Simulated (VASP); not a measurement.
## ZnPbN2 with RPBE: from relaxation to properties

Aim: relax ZnPbN2, then compute properties on the relaxed cell. The steps: rough relaxation of the start cell, relaxing cell and atoms (RPBE), single point with fields (RPBE), band structure (RPBE), density of states (RPBE), bands along the symmetry lines (RPBE + SOC), volume scan with RPBE and fit for RPBE. The cell is invented: it takes the structure of a Materials Project entry for ZnGeAs2 (space group 115 there), with some of its atoms replaced by other elements, volume scaled by an estimate. It may not be a known or stable phase.

Calculated with VASP 6.6.1; RPBE; plane waves and PAW (Pb_d, Zn, N), in the first sound run; inputs show where later runs differ.

Report form: the programs' logs are mostly left out.

### 1. Starting point

Before any relaxation, the start is as follows. Symmetry: P-4m2, No. 115, tetragonal system. Conventional cell: a = 3.828 Å, b = 3.828 Å, c = 5.442 Å, α = 90.00°, β = 90.00°, γ = 90.00°. Pb has 4 N at 2.37 Å nearest. Nearest to Zn lie 4 N at 2.32 Å. Nearest to N lie 2 Zn at 2.32 Å and 2 Pb at 2.37 Å. It derives from ZnGeAs2. It takes the structure of a Materials Project entry for ZnGeAs2 (space group 115 there), with some of its atoms replaced by other elements, volume scaled by an estimate. Farther neighbours and most contacts between anions are not listed.

### 2. Rough relaxation of the start cell

The start is only an estimate, so a cheap relaxation brings it near a minimum before any careful run. RPBE by itself binds more weakly than PBE and expands cells.

INCAR

```
SYSTEM = ZnPbN2
PREC = Normal
ENCUT = 520
EDIFF = 1E-05
NELM = 60
ISMEAR = 0
SIGMA = 0.05
LREAL = .FALSE.
ALGO = Fast
GGA = RP
NBANDS = 24
LORBIT = 11
LWAVE = .FALSE.
LCHARG = .FALSE.
KPAR = 2
IBRION = 2
NSW = 40
ISIF = 3
EDIFFG = -0.04
```

POSCAR

```
ZnPbN2
1.0
    3.8278010000      0.0000000000      0.0000000000
    0.0000000000      3.8278010000      0.0000000000
    0.0000000000      0.0000000000      5.4420920000
Pb Zn N
1 1 2
Direct
    0.0000000000      0.0000000000      0.5000000000
    0.5000000000      0.5000000000      0.0000000000
    0.5000000000      0.0000000000      0.7574990000
    0.0000000000      0.5000000000      0.2425010000
```

KPOINTS

```
Automatic mesh
0
Gamma
4 4 3
0 0 0
```

PAW data sets: Pb_d, Zn and N (PBE family, release 64).

On the command line:

```bash
mpirun -np 2 vasp_std
```

Elapsed: 59 s, on 2 MPI ranks of AMD EPYC 7R43, shared host; peak memory 0.27 GiB.

The k-mesh is coarse for a metal. This relaxation is a rough one on cheap settings, only to bring the start near its minimum. The PAW data sets were made with PBE, which is usual practice but a small mismatch for other functionals. After so large a change of volume the plane waves of the start cell no longer fit, so the final stress carries a basis-set error. The electron count would fill whole bands, but the bands touch or overlap. That can be a semimetal, a small gap that the functional closes or, with several bands partly filled, an ordinary metal. The run keeps the 8 symmetry operations of its start, so it cannot find a distortion of lower symmetry.

Step by step:

```csv
step,energy less that of the first step (eV),largest force (eV/Å),pressure (GPa),volume (Å³)
1,0.0000,0.3243,-13.21,79.74
2,-0.8711,0.8967,2.09,62.24
3,-0.8740,0.8475,0.01,63.23
4,-0.8742,0.8616,0.54,62.92
5,-0.9265,0.3667,0.47,62.49
6,-0.9387,0.0102,0.69,62.16
7,-0.9425,0.0147,-0.35,62.83
8,-0.9425,0.0166,-0.63,62.99
9,-0.9454,0.0222,-0.42,62.76
10,-0.9459,0.0380,-0.20,62.66
```

```csv
"conventional cell, symmetrised",before,after,change
a (Å),3.828,3.585,-6.4 %
b (Å),3.828,3.585,-6.4 %
c (Å),5.442,4.876,-10.4 %
volume (Å³/atom),19.93,15.66,-21.4 %
```

The atoms that moved most (Å, as changes of fractional coordinates times the final cell):

```csv
atom,dx,dy,dz,length
N3,0.000,0.000,0.087,0.087
N4,0.000,0.000,-0.087,0.087
```

Final coordinates:

```
Pb Zn N
1.0
     3.58457    0.00000    0.00000
     0.00000    3.58457    0.00000
     0.00000    0.00000    4.87628
Pb Zn N
1 1 2
Direct
  0.00000 0.00000 0.50000
  0.50000 0.50000 0.00000
  0.50000 0.00000 0.77533
  0.00000 0.50000 0.22467
```

This step gave:

```
electrons                              : 36
bands                                  : 24
irreducible k-points                   : 12
symmetry operations                    : 8
free energy (TOTEN)                    : -17.81 eV
energy at zero smearing                : -17.81 eV
Fermi energy                           : 4.319 eV
pressure                               : -0.1978 GPa
metallic, judged on the points sampled : yes
SCF cycles over all ionic steps        : 81
```

It ends with a largest force of 0.038 eV/Å and a pressure of -0.20 GPa.

### 3. Relaxing cell and atoms (RPBE)

Properties are meant for the cell that this level of theory prefers, so cell and atoms are relaxed first (ISIF = 3) until forces and stress are small; EDIFFG sets the threshold.

INCAR

```
SYSTEM = ZnPbN2
PREC = Accurate
ENCUT = 520
EDIFF = 1E-06
NELM = 100
ISMEAR = 0
SIGMA = 0.05
LREAL = .FALSE.
ALGO = Normal
GGA = RP
NBANDS = 24
LORBIT = 11
LWAVE = .FALSE.
LCHARG = .FALSE.
KPAR = 2
IBRION = 2
NSW = 60
ISIF = 3
EDIFFG = -0.01
```

POSCAR

```
ZnPbN2
1.0
    3.5845744788      0.0000000000      0.0000000000
    0.0000000000      3.5845744788      0.0000000000
    0.0000000000      0.0000000000      4.8762774776
Pb Zn N
1 1 2
Direct
    0.0000000000      0.0000000000      0.5000000000
    0.5000000000      0.5000000000      0.0000000000
    0.5000000000      0.0000000000      0.7753341014
    0.0000000000      0.5000000000      0.2246658986
```

KPOINTS

```
Automatic mesh
0
Gamma
6 6 5
0 0 0
```

On the command line:

```bash
mpirun -np 2 vasp_std
```

The job ended after 77 s (2 MPI ranks; peak memory 0.33 GiB).

The steps of the relaxation:

```
step  energy less that of the first step (eV)  largest force (eV/Å)  pressure (GPa)  volume (Å³)
   1                                   0.0000                0.0276           -0.27        62.66
   2                                  -0.0003                0.0152            0.08        62.41
   3                                  -0.0003                0.0157            0.08        62.43
   4                                  -0.0003                0.0162            0.07        62.44
   5                                  -0.0003                0.0012            0.03        62.46
```

| conventional cell, symmetrised | before | after | change |
| --- | --- | --- | --- |
| a (Å) | 3.585 | 3.578 | -0.2 % |
| b (Å) | 3.585 | 3.578 | -0.2 % |
| c (Å) | 4.876 | 4.878 | +0.0 % |
| volume (Å³/atom) | 15.66 | 15.62 | -0.3 % |

Final coordinates:

```cif
data_structure
_symmetry_space_group_name_H-M 'P 1'
_symmetry_Int_Tables_number 1
_cell_length_a 3.5782
_cell_length_b 3.5782
_cell_length_c 4.8783
_cell_angle_alpha 90.000
_cell_angle_beta 90.000
_cell_angle_gamma 90.000
_cell_volume 62.46
loop_
_atom_site_label
_atom_site_type_symbol
_atom_site_fract_x
_atom_site_fract_y
_atom_site_fract_z
_atom_site_occupancy
Pb1 Pb 0.00000 0.00000 0.50000 1
Zn2 Zn 0.50000 0.50000 0.00000 1
N3 N 0.50000 0.00000 0.77578 1
N4 N 0.00000 0.50000 0.22422 1
```

This step gave:

| Item | Value |
| --- | --- |
| irreducible k-points | 30 |
| free energy (TOTEN) | -17.83 eV |
| energy at zero smearing | -17.83 eV |
| Fermi energy | 4.348 eV |
| pressure | 0.02540 GPa |
| SCF cycles over all ionic steps | 34 |

It ends with a largest force of 0.001 eV/Å and a pressure of 0.03 GPa.

### 4. Single point with fields (RPBE)

The relaxed cell gets a fresh self-consistent run, on a basis set for its own volume, to fix the density and to check the remaining stress.

Changes to INCAR since step 3:

```diff
@@ -13,7 +13,5 @@
 LWAVE = .FALSE.
-LCHARG = .FALSE.
-KPAR = 2
-IBRION = 2
-NSW = 60
-ISIF = 3
-EDIFFG = -0.01
+LCHARG = .TRUE.
+ISIF = 2
+LELF = .TRUE.
+LVHAR = .TRUE.
```

POSCAR

```
ZnPbN2
1.0
    3.5782474918      0.0000000000      0.0000000000
    0.0000000000      3.5782474918      0.0000000000
    0.0000000000      0.0000000000      4.8782635182
Pb Zn N
1 1 2
Direct
    0.0000000000      0.0000000000      0.5000000000
    0.5000000000      0.5000000000      0.0000000000
    0.5000000000      0.0000000000      0.7757815908
    0.0000000000      0.5000000000      0.2242184092
```

KPOINTS is that of step 3.

On the command line:

```bash
mpirun -np 2 vasp_std
```

Wall time 32 s (2 MPI ranks); peak memory 0.26 GiB.

This step gave:

* SCF cycles: 15
* pressure: 0.03356 GPa

Valence electrons inside each PAW sphere by angular momentum. Sphere charges, by row:

| atom | s (e) | p (e) | d (e) | tot (e) |
| --- | --- | --- | --- | --- |
| Pb1 | 1.199 | 0.877 | 9.927 | 12 |
| Zn2 | 0.489 | 0.46 | 9.818 | 10.77 |
| N3 | 1.278 | 2.311 | 0 | 3.588 |
| N4 | 1.278 | 2.311 | 0 | 3.588 |

Valence density in the ac plane at fractional y = 0.000, with atoms of Pb and N within 0.2 Å of it. It is the smooth field of the valence electrons, not physical close to the nuclei.

Values in e/Å³, 19 rows by 14 columns, each cell a mean:
```
0.0 0.0 0.0 0.1 0.2 0.4 0.5 0.6 0.5 0.3 0.2 0.1 0.0 0.0
0.0 0.0 0.1 0.2 0.4 0.8 1.3 1.5 1.2 0.7 0.3 0.1 0.1 0.0
0.1 0.1 0.1 0.3 0.6 1.4 2.5 2.9 2.3 1.3 0.5 0.2 0.1 0.1
0.1 0.1 0.2 0.4 0.9 2.1 3.3 3.6 3.1 1.8 0.7 0.3 0.2 0.1
0.3 0.3 0.3 0.5 1.0 2.0 3.1 3.4 2.9 1.8 0.8 0.4 0.3 0.3
0.9 0.8 0.6 0.5 0.8 1.5 2.2 2.6 2.1 1.3 0.7 0.5 0.6 0.8
2.7 2.2 1.4 0.8 0.6 0.8 1.1 1.2 1.0 0.7 0.6 0.9 1.5 2.3
5.3 4.3 2.7 1.2 0.6 0.5 0.5 0.5 0.5 0.5 0.7 1.5 3.0 4.6
7.5 6.1 3.7 1.6 0.6 0.3 0.3 0.2 0.3 0.3 0.7 2.1 4.2 6.5
7.9 6.4 3.9 1.7 0.5 0.2 0.2 0.1 0.2 0.3 0.7 2.2 4.4 6.8
5.8 4.7 3.0 1.3 0.4 0.2 0.1 0.1 0.1 0.2 0.6 1.6 3.3 5.0
3.3 2.7 1.7 0.7 0.3 0.1 0.1 0.1 0.1 0.1 0.4 0.9 1.9 2.9
1.3 1.1 0.7 0.3 0.2 0.1 0.1 0.0 0.1 0.1 0.2 0.4 0.7 1.1
0.4 0.3 0.2 0.1 0.1 0.1 0.0 0.0 0.0 0.1 0.1 0.2 0.3 0.3
0.2 0.1 0.1 0.1 0.1 0.0 0.0 0.0 0.0 0.0 0.1 0.1 0.1 0.1
0.1 0.1 0.1 0.0 0.0 0.0 0.0 0.0 0.0 0.0 0.0 0.1 0.1 0.1
0.0 0.0 0.0 0.0 0.0 0.0 0.1 0.1 0.1 0.0 0.0 0.0 0.0 0.0
0.0 0.0 0.0 0.0 0.1 0.1 0.1 0.1 0.1 0.1 0.1 0.0 0.0 0.0
0.0 0.0 0.0 0.1 0.1 0.1 0.2 0.2 0.2 0.1 0.1 0.0 0.0 0.0
```
Columns run along a (3.6 Å), rows up along c (4.9 Å). Atoms in or near the plane, at fractional coordinates: Pb at (0.00, 0.50), N at (0.50, 0.78).

ELF in the ac plane at fractional y = 0.000, with atoms of Pb and N within 0.2 Å of it. It is the smooth field of the valence electrons, not physical close to the nuclei.

Ten even steps from '_' (0.01) to '@' (0.82), each cell a mean:
```
______::++##%%@@%%##==..____
____..==##@@@@@@@@%%**--..__
____::++%%@@%%%%%%@@%%==::__
....--**@@%%++::**@@%%++::..
------++@@@@++--**@@%%==----
++======##@@%%##%%@@##======
--======++%%@@@@@@##======--
....--++==++####**++====--..
::..::====--======--====....
--..::++==--::::::--++==....
__..--++==::......--++++--..
::--++++==::..__..::==++==--
++++++==--..______::--==++++
------::..__________..::----
::......______________......
____________________________
____________________________
__________..::::::..________
________::==++++++--..______
```
Columns run along a (3.6 Å), rows up along c (4.9 Å). Atoms in or near the plane, at fractional coordinates: Pb at (0.00, 0.50), N at (0.50, 0.78).

Electrostatic potential energy in the ac plane at fractional y = 0.000, with atoms of Pb and N within 0.2 Å of it. With pseudopotentials it is smooth inside the atoms' cores, unlike the true potential.

Ten even steps from '_' (-85 eV) to '@' (4 eV), each cell a mean:
```
@@@@@@@@@@@@@@@@@@@@@@@@@@@@
@@@@@@@@@@@@####%%@@@@@@@@@@
@@@@@@@@@@##====++##@@@@@@@@
@@@@@@@@%%++==++==**@@@@@@@@
%%@@@@@@%%++======**@@@@@@%%
**##%%@@%%##++==++##@@%%%%##
----++##@@@@%%%%%%@@%%##++--
__..--**%%@@@@@@@@@@%%++::__
____..++%%@@@@@@@@@@##==..__
____..==%%@@@@@@@@@@##--..__
____::++%%@@@@@@@@@@##++::__
::--==##%%@@@@@@@@@@%%**==::
++**##%%@@@@@@@@@@@@@@%%##**
%%%%@@@@@@@@@@@@@@@@@@@@@@%%
@@@@@@@@@@@@@@@@@@@@@@@@@@@@
@@@@@@@@@@@@@@@@@@@@@@@@@@@@
@@@@@@@@@@@@@@@@@@@@@@@@@@@@
@@@@@@@@@@@@@@@@@@@@@@@@@@@@
@@@@@@@@@@@@@@@@@@@@@@@@@@@@
```
Columns run along a (3.6 Å; values clipped at the 3rd and 97th percentile), rows up along c (4.9 Å). Atoms in or near the plane, at fractional coordinates: Pb at (0.00, 0.50), N at (0.50, 0.78).

In this run the pressure is 0.03 GPa, small enough to go on; single stress components reach 0.10 GPa.

### 5. Band structure (RPBE)

Levels along the symmetry lines show where the bands peak and cross; KPOINTS_OPT computes them in the converged potential.

INCAR

```
SYSTEM = ZnPbN2
PREC = Accurate
ENCUT = 520
EDIFF = 1E-06
NELM = 100
ISMEAR = 0
SIGMA = 0.05
LREAL = .FALSE.
ALGO = Normal
GGA = RP
NBANDS = 32
LORBIT = 11
LWAVE = .FALSE.
LCHARG = .FALSE.
KPAR = 2
```

POSCAR is that of step 4.

KPOINTS is that of step 4.

KPOINTS_OPT

```
Line mode
16
Line-mode
Reciprocal
  0.00000000   0.00000000   0.00000000 GAMMA
  0.00000000   0.50000000   0.00000000 X

  0.00000000   0.50000000   0.00000000 X
  0.50000000   0.50000000   0.00000000 M

  0.50000000   0.50000000   0.00000000 M
  0.00000000   0.00000000   0.00000000 GAMMA

  0.00000000   0.00000000   0.00000000 GAMMA
  0.00000000   0.00000000   0.50000000 Z

  0.00000000   0.00000000   0.50000000 Z
  0.00000000   0.50000000   0.50000000 R

  0.00000000   0.50000000   0.50000000 R
  0.50000000   0.50000000   0.50000000 A

  0.50000000   0.50000000   0.50000000 A
  0.00000000   0.00000000   0.50000000 Z

  0.00000000   0.50000000   0.00000000 X
  0.00000000   0.50000000   0.50000000 R

  0.50000000   0.50000000   0.00000000 M
  0.50000000   0.50000000   0.50000000 A
```

On the command line:

```bash
mpirun -np 2 vasp_std
```

Wall time 1.8 min (2 MPI ranks); peak memory 0.4 GiB; 3.6 min of CPU time.

Spin-orbit coupling is off here; it can split and shift levels that hold much weight on Pb by tenths of an eV or more.

This step gave:

* bands: 32
* pressure: 0.03628 GPa

Electronic bands along the path, in eV, zero at the Fermi level; # counts the bands kept in this run:

| point | #8 | #9 | #10 | #11 | #12 | #13 | #14 | #15 |
| --- | --- | --- | --- | --- | --- | --- | --- | --- |
| Γ | -2.52 | -1.04 | -0.02 | -0.01 | -0.01 | 2.97 | 5.00 | 7.97 |
| 0.53 of the way | -2.56 | -1.99 | -0.90 | -0.24 | 1.23 | 4.31 | 5.00 | 7.43 |
| X | -2.86 | -2.32 | -1.33 | -0.68 | 2.07 | 4.60 | 5.96 | 6.32 |
| 0.53 of the way | -2.77 | -2.27 | -2.24 | -1.60 | 2.46 | 3.70 | 4.32 | 7.50 |
| M | -2.77 | -2.36 | -2.36 | -1.64 | 2.56 | 2.85 | 2.85 | 7.37 |
| 0.47 of the way | -3.01 | -2.71 | -1.37 | -1.13 | 1.99 | 4.36 | 4.94 | 7.42 |
| Γ | -2.52 | -1.04 | -0.02 | -0.01 | -0.01 | 2.97 | 5.00 | 7.97 |
| 0.53 of the way | -2.16 | -1.89 | -0.43 | -0.43 | 1.05 | 3.09 | 5.17 | 7.69 |
| Z | -1.63 | -1.63 | -0.99 | -0.99 | 1.91 | 2.90 | 5.69 | 6.50 |
| 0.53 of the way | -1.45 | -1.39 | -0.99 | -0.81 | 1.50 | 3.76 | 5.49 | 7.13 |
| R | -1.29 | -1.10 | -0.65 | -0.56 | 0.67 | 3.43 | 6.36 | 6.64 |
| 0.47 of the way | -2.88 | -2.02 | -1.64 | -1.02 | 2.19 | 4.70 | 5.68 | 6.42 |
| A | -3.16 | -3.16 | -3.03 | -2.13 | 3.21 | 5.02 | 5.02 | 7.99 |
| 0.47 of the way | -2.83 | -2.70 | -1.05 | -0.74 | 2.14 | 5.32 | 5.64 | 5.81 |
| Z | -1.63 | -1.63 | -0.99 | -0.99 | 1.91 | 2.90 | 5.69 | 6.50 |
| jump to X | -2.86 | -2.32 | -1.33 | -0.68 | 2.07 | 4.60 | 5.96 | 6.32 |
| 0.47 of the way | -2.11 | -1.41 | -1.31 | -0.67 | 1.53 | 4.10 | 6.14 | 6.36 |
| R | -1.29 | -1.10 | -0.65 | -0.56 | 0.67 | 3.43 | 6.36 | 6.64 |
| jump to M | -2.77 | -2.36 | -2.36 | -1.64 | 2.56 | 2.85 | 2.85 | 7.37 |
| 0.53 of the way | -2.93 | -2.82 | -2.82 | -1.91 | 2.94 | 3.90 | 3.90 | 7.67 |
| A | -3.16 | -3.16 | -3.03 | -2.13 | 3.21 | 5.02 | 5.02 | 7.99 |

Of the projections kept (Pb, Zn, N), the largest for each band there, as a share of the weight inside these atoms' spheres; weight between the spheres isn't counted:

| point | #8 | #9 | #10 | #11 | #12 | #13 | #14 | #15 |
| --- | --- | --- | --- | --- | --- | --- | --- | --- |
| Γ | N 0.68 | N 0.59 | N 0.73 | N 0.76 | N 0.76 | Pb 0.58 | Zn 0.43 | Pb 0.76 |
| X | N 0.67 | N 0.46 | N 0.71 | N 0.70 | N 0.67 | N 0.67 | Pb 0.63 | Zn 0.66 |
| M | N 0.66 | N 0.68 | N 0.68 | N 0.68 | N 0.55 | Pb 0.52 | Pb 0.52 | Zn 0.74 |
| Γ | N 0.68 | N 0.59 | N 0.73 | N 0.76 | N 0.76 | Pb 0.58 | Zn 0.43 | Pb 0.76 |
| Z | N 0.73 | N 0.73 | N 0.64 | N 0.64 | N 0.78 | N 0.47 | Zn 0.62 | Zn 0.57 |
| R | N 0.73 | N 0.74 | N 0.71 | N 0.70 | N 0.51 | Zn 0.48 | N 0.62 | N 0.68 |

There is no gap at this level: valence and conduction bands touch or overlap by little, or lie apart by less than the smearing. Semilocal levels underestimate gaps, so a small one may be lost here.

### 6. Density of states (RPBE)

A density of states needs more k-points than a total energy, and tetrahedra (ISMEAR = -5) or a smearing that fits the mesh; LORBIT projects the states on the PAW spheres. The mesh is finer than in the run before.

Changes to INCAR since step 5:

```diff
@@ -5,3 +5,3 @@
 NELM = 100
-ISMEAR = 0
+ISMEAR = -5
 SIGMA = 0.05
@@ -15 +15,2 @@
 KPAR = 2
+NEDOS = 2001
```

POSCAR is that of step 5.

KPOINTS

```
Automatic mesh
0
Gamma
9 9 7
0 0 0
```

On the command line:

```bash
mpirun -np 2 vasp_std
```

Run time: 67 s. Hardware: 2 MPI ranks; peak memory 0.43 GiB; 2.2 min of CPU time.

With tetrahedra the forces and stress of a metal are not exact derivatives of the energy.

This step gave:

| Property | Result |
| --- | --- |
| irreducible k-points | 60 |
| Fermi energy | 4.334 eV |
| pressure | 0.04191 GPa |
| DOS at the Fermi level, one point of the energy grid | 0.001353 states/eV/cell |

The density of states has structure finer than the step of the table below, so its rows give means over 1 eV, whole bins alone (the curve runs from -12.0 to 7.99 eV). Peaks (eV: height): total -5.6: 25.6, -5.4: 21.8, -5.2: 20.2, -5.1: 18.2; N p -5.6: 1.77, -2.4: 1.34, -1.7: 1.56, -0.7: 2.15; Zn d -5.6: 21.1, -5.4: 18.7, -5.2: 18.5, -5.1: 16.2; Pb p -5.6: 0.395, -2.9: 0.361, 6.8: 0.340, 7.6: 1.14; Pb s -7.5: 1.30, -6.9: 0.852, -5.0: 0.310, 1.8: 0.308.

States under -12.0 eV and over 8.0 eV are left out. Table of density of states by energy, zero at the Fermi level; means over each step; values in states/eV/cell:

```
energy (eV)  total     N p     Zn d     Pb p     Pb s     Zn s      N s
         -9      0       0        0        0        0        0        0
         -8  0.406  0.0545   0.0191  0.00342    0.198   2.7e-4   0.0172
         -7   1.59   0.193    0.220   0.0137    0.598   0.0151    0.124
         -6   3.63   0.257     2.91   0.0402   0.0102   0.0393  0.00118
         -5   6.86   0.240     5.90   0.0477   0.0928   0.0567   0.0471
         -4   1.27   0.295    0.278   0.0518   0.0182    0.170   0.0315
         -3   2.19   0.714    0.224    0.218   0.0256   0.0835   0.0345
         -2   3.18    1.28    0.238    0.286   0.0216   0.0580   0.0412
         -1   2.81    1.32    0.266    0.111  0.00991   0.0128   0.0147
          0  0.497   0.257   0.0534   0.0137  0.00147   7.8e-4  0.00283
          1  0.548   0.225   0.0117   0.0152   0.0731  0.00631   0.0336
          2   1.22   0.535   0.0160   0.0261    0.202  0.00447   0.0535
          3  0.397   0.119  0.00699   0.0328   0.0497  0.00211   0.0166
          4   1.45   0.219   0.0255    0.204   0.0291   0.0809    0.102
          5   1.74   0.355   0.0400    0.228   0.0652   0.0706   0.0528
          6  0.759   0.176   0.0143    0.105   0.0145   0.0238   0.0120
          7   1.87   0.361   0.0232    0.257  0.00990    0.310   0.0416
```

The finer mesh and the other smearing move the Fermi level by -0.01 eV from the 6×6×5 run, a small shift, which tests the Fermi level alone. Of the states within 0.3 eV of the Fermi level, the largest shares in the PAW spheres are N p 53 % and Zn d 11 %. The rest lies in smaller channels or between the spheres.

(Continued in part 2 of 2.)

[Lines on the potential files, build, host, timing and source positions are cut from VASP's logs without a mark.]

[Logs are printed without paths, hosts, clocks, repeated set-up lines and the standing remarks that a program may print on its own settings, such as how far it seeks lower states.]

[Hosts, paths, dates, database ids (printed as entryN), source tags and the programs' standing remarks are cut or masked in the printed files.]

[A measured line is paired with the nearest computed mode of its activity, which favours agreement.]

[In band tables of VASP the shares of atoms and orbitals are scaled to a sum of 1 inside the atoms' spheres.]
